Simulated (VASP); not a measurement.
Wanted: the native input for a VASP 6.6.1 run.

| Item | Value |
| --- | --- |
| Task | single point |
| Functional | PBEsol |
| Potentials or basis | VASP PAW PBE potentials, release 64 (Lu, Zn, Cu, As) |
| Cutoff | 600 eV |
| k mesh | 3 × 3 × 2 |
| Occupations | fermi-dirac, width 0.1 eV |
| Spin | no spin polarisation |
| Dipole correction | no |
| Further INCAR settings | ALGO = Normal; EDIFF = 1e-06; NBANDS = 37 |

The structure of LuZnCuAs2 lies in POSCAR:

```
LuZnCuAs2
1.0
    4.0882600000      0.0000000000      0.0000000000
   -2.0441300000      3.5405370173      0.0000000000
    0.0000000000      0.0000000000      6.6601300000
Lu Zn Cu As
1 1 1 2
Direct
    0.3333333333      0.6666666667      0.9832300000
    0.0000000000      0.0000000000      0.3791200000
    0.6666666667      0.3333333333      0.6365300000
    0.6666666667      0.3333333333      0.2457100000
    0.0000000000      0.0000000000      0.7554100000
```

These files were run (other wordings do the same):

INCAR

```
SYSTEM = LuZnCuAs2
PREC     = Accurate       ! precision mode
ENCUT    = 600            ! plane-wave cutoff, eV
EDIFF    = 1E-6           ! SCF threshold, eV
ISMEAR   = -1             ! smearing method
SIGMA    = 0.1            ! smearing width, eV
LREAL    = .FALSE.        ! projectors in reciprocal space
LASPH    = .TRUE.         ! aspherical terms in the spheres
NELM     = 120            ! most SCF steps
ALGO     = Normal         ! electronic algorithm
ISIF     = 2              ! what is computed and relaxed
LWAVE    = .FALSE.        ! write WAVECAR
LCHARG   = .FALSE.        ! write CHGCAR
GGA      = PS             ! functional
NBANDS   = 37             ! bands
GGA_COMPAT= .FALSE.
```

KPOINTS

```
regular mesh
0
G
  3 3 2
  0 0 0
```

Potentials or basis: VASP PAW PBE potentials, release 64 (Lu, Zn, Cu, As).

Command:

```bash
$ cat potpaw_PBE.64/Lu/POTCAR potpaw_PBE.64/Zn/POTCAR potpaw_PBE.64/Cu/POTCAR potpaw_PBE.64/As/POTCAR > POTCAR
$ mpirun -np 1 vasp_std > vasp.out
```

It gave:

* Pressure: -3.6 GPa
* Largest force: 0.162 eV/Å
* Band gap on the k mesh: 0.22 eV, indirect (least direct gap 0.45 eV)

Caveat: the k points lie up to 0.59 Å⁻¹ apart; the PAW data sets were made with another functional, which shifts forces and pressure a little; spin-orbit coupling is left out, which moves the levels of the heavy elements.

It took 92 s on 1 thread of Intel Xeon 8259CL, on a shared host, peak memory 0.27 GiB.
